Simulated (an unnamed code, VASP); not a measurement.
# MoSe2: VASP beside the unnamed code, part 2 of 3

Aim: how closely do two programs agree when they are given the same cell, functional and k mesh? The cell is taken from a series of runs on this material, whose earlier steps may have relaxed, scaled, displaced or heated it; both programs get it as it stands.

VASP 6.6.1 and the unnamed code.

So far: The starting structure; VASP: zone-centre phonons, PBEsol.

## (2) VASP: zone-centre phonons, PBEsol (continued)

Level of this step: PBEsol, no spin polarisation; plane waves and PAW (Mo_sv, Se) (VASP).

Parts of OUTCAR (step 2):

```text
ion  position               nearest neighbor table
   1  0.333  0.667  0.250-   4 2.52   6 2.52   4 2.52   6 2.52   4 2.52   6 2.52
   2  0.667  0.333  0.750-   3 2.52   5 2.52   3 2.52   5 2.52   3 2.52   5 2.52
   3  0.333  0.667  0.622-   2 2.52   2 2.52   2 2.52
   4  0.667  0.333  0.122-   1 2.52   1 2.52   1 2.52
   5  0.333  0.667  0.878-   2 2.52   2 2.52   2 2.52
   6  0.667  0.333  0.378-   1 2.52   1 2.52   1 2.52

  LATTYP: Found a hexagonal cell.
 ALAT       =     3.2880002727
 C/A-ratio  =     3.9233573388

 Subroutine GETGRP returns: Found 24 space group operations
 (whereof 12 operations were pure point group operations)

The static configuration has the point symmetry D_3d.
 The point group associated with its full space group is D_6h.

 Found     24 irreducible k-points:

   k-points           NKPTS =     24   k-points in BZ     NKDIM =     24   number of bands    NBANDS=     32

   dimension x,y,z NGX =    24 NGY =   24 NGZ =   96
   dimension x,y,z NGXF=    48 NGYF=   48 NGZF=  192

   ENCUT  =  500.0 eV  36.75 Ry    6.06 a.u.   5.99  5.99 23.52*2*pi/ulx,y,z

   NELECT =      52.0000    total number of electrons

 k-points in reciprocal lattice and weights: Automatic mesh
   0.00000000  0.00000000  0.00000000       0.006
   0.11111111  0.00000000  0.00000000       0.037
   0.22222222  0.00000000  0.00000000       0.037
   0.33333333  0.00000000  0.00000000       0.037
   0.44444444  0.00000000  0.00000000       0.037
   0.11111111  0.11111111  0.00000000       0.037
   0.22222222  0.11111111  0.00000000       0.074
   0.33333333  0.11111111  0.00000000       0.074
   0.44444444  0.11111111  0.00000000       0.037
[...]
0.33333333  0.22222222  0.50000000       0.074
   0.33333333  0.33333333  0.50000000       0.012

 average (electrostatic) potential at core
       1 -75.3147       2 -75.3147       3 -51.9510       4 -51.9510       5 -51.9510
       6 -51.9510

  Total       -0.6250642     -0.6250642      0.6796319      0.0000000      0.0000000     -0.0000000
  in kB       -8.2918448     -8.2918448      9.0157180      0.0000000      0.0000000     -0.0000000
  external PRESSURE =      -2.5226572 kB  Pullay stress =       0.0000000 kB

  energy-cutoff  :      500.00
  volume of cell :      120.78
      direct lattice vectors                 reciprocal lattice vectors
     3.288000273  0.000000000  0.000000000     0.304136228  0.175593133  0.000000000
    -1.644000136  2.847491764  0.000000000     0.000000000  0.351186266  0.000000000
     0.000000000  0.000000000 12.900000000     0.000000000  0.000000000  0.077519380

 POSITION                                       TOTAL-FORCE (eV/Angst)
[...]
2    -0.00000     0.92202     0.00000
    3    -0.00000    -0.00000     0.53832

 Eigenvectors and eigenvalues of the dynamical matrix
 ----------------------------------------------------

   1 f  =   10.581508 THz    66.485578 2PiTHz  352.961127 cm-1    43.761583 meV
             X         Y         Z           dx          dy          dz
     -0.000000  1.898328  3.225000     0.000000    0.000000   -0.556386
      1.644000  0.949164  9.675000     0.000000    0.000000    0.556386
     -0.000000  1.898328  8.018484    -0.000000    0.000000   -0.308573
      1.644000  0.949164  1.568484    -0.000000   -0.000000    0.308573
     -0.000000  1.898328 11.331516    -0.000000    0.000000   -0.308573
      1.644000  0.949164  4.881516    -0.000000   -0.000000    0.308573

   2 f  =   10.482692 THz    65.864699 2PiTHz  349.664982 cm-1    43.352913 meV
             X         Y         Z           dx          dy          dz
     -0.000000  1.898328  3.225000    -0.000000   -0.000000    0.557762
      1.644000  0.949164  9.675000     0.000000    0.000000    0.557762
     -0.000000  1.898328  8.018484    -0.000000    0.000000   -0.307328
      1.644000  0.949164  1.568484     0.000000    0.000000   -0.307328
     -0.000000  1.898328 11.331516    -0.000000    0.000000   -0.307328
      1.644000  0.949164  4.881516     0.000000    0.000000   -0.307328

   3 f  =    8.543787 THz    53.682198 2PiTHz  284.990063 cm-1    35.334249 meV
             X         Y         Z           dx          dy          dz
     -0.000000  1.898328  3.225000     0.425741   -0.360451    0.000000
      1.644000  0.949164  9.675000     0.425741   -0.360451    0.000000
     -0.000000  1.898328  8.018484    -0.234502    0.198540    0.000000
      1.644000  0.949164  1.568484    -0.234502    0.198540    0.000000
     -0.000000  1.898328 11.331516    -0.234502    0.198540    0.000000
      1.644000  0.949164  4.881516    -0.234502    0.198540    0.000000

   4 f  =    8.543787 THz    53.682198 2PiTHz  284.990063 cm-1    35.334249 meV
             X         Y         Z           dx          dy          dz
     -0.000000  1.898328  3.225000     0.360451    0.425741    0.000000
      1.644000  0.949164  9.675000     0.360451    0.425741    0.000000
     -0.000000  1.898328  8.018484    -0.198540   -0.234502   -0.000000
      1.644000  0.949164  1.568484    -0.198540   -0.234502    0.000000
     -0.000000  1.898328 11.331516    -0.198540   -0.234502    0.000000
      1.644000  0.949164  4.881516    -0.198540   -0.234502   -0.000000

   5 f  =    8.538955 THz    53.651836 2PiTHz  284.828878 cm-1    35.314264 meV
             X         Y         Z           dx          dy          dz
     -0.000000  1.898328  3.225000    -0.426229    0.360866    0.000000
      1.644000  0.949164  9.675000     0.426229   -0.360866    0.000000
     -0.000000  1.898328  8.018484    -0.234058    0.198164   -0.000000
      1.644000  0.949164  1.568484     0.234058   -0.198164    0.000000
     -0.000000  1.898328 11.331516    -0.234058    0.198164    0.000000
      1.644000  0.949164  4.881516     0.234058   -0.198164    0.000000

   6 f  =    8.538955 THz    53.651836 2PiTHz  284.828878 cm-1    35.314264 meV
             X         Y         Z           dx          dy          dz
     -0.000000  1.898328  3.225000    -0.360866   -0.426229   -0.000000
      1.644000  0.949164  9.675000     0.360866    0.426229    0.000000
     -0.000000  1.898328  8.018484    -0.198164   -0.234058   -0.000000
      1.644000  0.949164  1.568484     0.198164    0.234058   -0.000000
     -0.000000  1.898328 11.331516    -0.198164   -0.234058    0.000000
      1.644000  0.949164  4.881516     0.198164    0.234058    0.000000

   7 f  =    7.298904 THz    45.860368 2PiTHz  243.465240 cm-1    30.185829 meV
             X         Y         Z           dx          dy          dz
     -0.000000  1.898328  3.225000     0.000000    0.000000    0.000000
      1.644000  0.949164  9.675000    -0.000000   -0.000000    0.000000
     -0.000000  1.898328  8.018484     0.000000    0.000000   -0.500000
      1.644000  0.949164  1.568484    -0.000000   -0.000000   -0.500000
     -0.000000  1.898328 11.331516     0.000000   -0.000000    0.500000
      1.644000  0.949164  4.881516    -0.000000    0.000000    0.500000

   8 f  =    7.238629 THz    45.481647 2PiTHz  241.454670 cm-1    29.936550 meV
             X         Y         Z           dx          dy          dz
     -0.000000  1.898328  3.225000     0.000000    0.000000    0.000000
      1.644000  0.949164  9.675000     0.000000    0.000000    0.000000
     -0.000000  1.898328  8.018484    -0.000000   -0.000000    0.500000
      1.644000  0.949164  1.568484    -0.000000   -0.000000   -0.500000
     -0.000000  1.898328 11.331516    -0.000000    0.000000   -0.500000
      1.644000  0.949164  4.881516    -0.000000    0.000000    0.500000

   9 f  =    5.058347 THz    31.782530 2PiTHz  168.728285 cm-1    20.919632 meV
             X         Y         Z           dx          dy          dz
     -0.000000  1.898328  3.225000     0.000000    0.000000    0.000000
      1.644000  0.949164  9.675000    -0.000000   -0.000000    0.000000
     -0.000000  1.898328  8.018484    -0.381601    0.323080    0.000000
      1.644000  0.949164  1.568484    -0.381601    0.323080   -0.000000
     -0.000000  1.898328 11.331516     0.381601   -0.323080   -0.000000
      1.644000  0.949164  4.881516     0.381601   -0.323080    0.000000

  10 f  =    5.058347 THz    31.782530 2PiTHz  168.728285 cm-1    20.919632 meV
             X         Y         Z           dx          dy          dz
     -0.000000  1.898328  3.225000     0.000000   -0.000000    0.000000
      1.644000  0.949164  9.675000    -0.000000   -0.000000    0.000000
     -0.000000  1.898328  8.018484     0.323080    0.381601    0.000000
      1.644000  0.949164  1.568484     0.323080    0.381601   -0.000000
     -0.000000  1.898328 11.331516    -0.323080   -0.381601    0.000000
      1.644000  0.949164  4.881516    -0.323080   -0.381601    0.000000

  11 f  =    5.008452 THz    31.469033 2PiTHz  167.063984 cm-1    20.713285 meV
             X         Y         Z           dx          dy          dz
     -0.000000  1.898328  3.225000    -0.000000   -0.000000   -0.000000
      1.644000  0.949164  9.675000     0.000000    0.000000    0.000000
     -0.000000  1.898328  8.018484    -0.381600    0.323081    0.000000
      1.644000  0.949164  1.568484     0.381600   -0.323081    0.000000
     -0.000000  1.898328 11.331516     0.381600   -0.323081   -0.000000
      1.644000  0.949164  4.881516    -0.381600    0.323081   -0.000000

  12 f  =    5.008452 THz    31.469033 2PiTHz  167.063984 cm-1    20.713285 meV
             X         Y         Z           dx          dy          dz
     -0.000000  1.898328  3.225000    -0.000000    0.000000   -0.000000
      1.644000  0.949164  9.675000    -0.000000   -0.000000    0.000000
     -0.000000  1.898328  8.018484     0.323081    0.381600   -0.000000
      1.644000  0.949164  1.568484    -0.323081   -0.381600    0.000000
     -0.000000  1.898328 11.331516    -0.323081   -0.381600   -0.000000
      1.644000  0.949164  4.881516     0.323081    0.381600   -0.000000

  13 f  =    1.175003 THz     7.382762 2PiTHz   39.193885 cm-1     4.859420 meV
             X         Y         Z           dx          dy          dz
     -0.000000  1.898328  3.225000     0.000000   -0.000000    0.436388
      1.644000  0.949164  9.675000     0.000000   -0.000000   -0.436388
     -0.000000  1.898328  8.018484     0.000000   -0.000000   -0.393425
      1.644000  0.949164  1.568484     0.000000   -0.000000    0.393425
     -0.000000  1.898328 11.331516     0.000000   -0.000000   -0.393425
      1.644000  0.949164  4.881516     0.000000   -0.000000    0.393425
    [... 43 further lines ...]
     -0.000000  1.898328 11.331516    -0.373925    0.125582   -0.000000
      1.644000  0.949164  4.881516    -0.373925    0.125582   -0.000000

 MACROSCOPIC STATIC DIELECTRIC TENSOR IONIC CONTRIBUTION
 ------------------------------------------------------
           0.571593    -0.000000    -0.000000
          -0.000000     0.571593     0.000000
          -0.000000     0.000000     0.129437
 ------------------------------------------------------

 ELASTIC MODULI CONTR FROM IONIC RELAXATION (kBar)
 Direction    XX          YY          ZZ          XY          YZ          ZX
 --------------------------------------------------------------------------------
 XX        -372.7426   -219.7208   -811.6628      0.0000     -0.0000      0.0000
 YY        -219.7208   -372.7426   -811.6628      0.0000      0.0000     -0.0000
 ZZ        -811.6628   -811.6628  -2223.9229      0.0000     -0.0000     -0.0000
 XY           0.0000      0.0000      0.0000    -76.5109      0.0000     -0.0000
 YZ           0.0000     -0.0000     -0.0000      0.0000  -1132.7464      0.0000
 ZX           0.0000     -0.0000     -0.0000      0.0000      0.0000   -957.9051
 --------------------------------------------------------------------------------

 PIEZOELECTRIC TENSOR IONIC CONTR  for field in x, y, z        (C/m^2)
          XX          YY          ZZ          XY          YZ          ZX
  --------------------------------------------------------------------------------
  x     0.00000     0.00000     0.00000    -0.00000    -0.00000    -0.00000
  y    -0.00000     0.00000    -0.00000    -0.00000     0.00000     0.00000
  z     0.00000    -0.00000     0.00000    -0.00000    -0.00000     0.00000
```

[end of part 2 of 3]

[Lines on the potential files, build, host, timing and source positions are cut from VASP's logs without a mark.]

[Logs are printed without paths, hosts, clocks, repeated set-up lines and the standing remarks that a program may print on its own settings, such as how far it seeks lower states.]

[Hosts, paths, dates, database ids (printed as entryN), source tags and the programs' standing remarks are cut or masked in the printed files.]

[VASP runs that did not converge can be left out without a line of their own.]
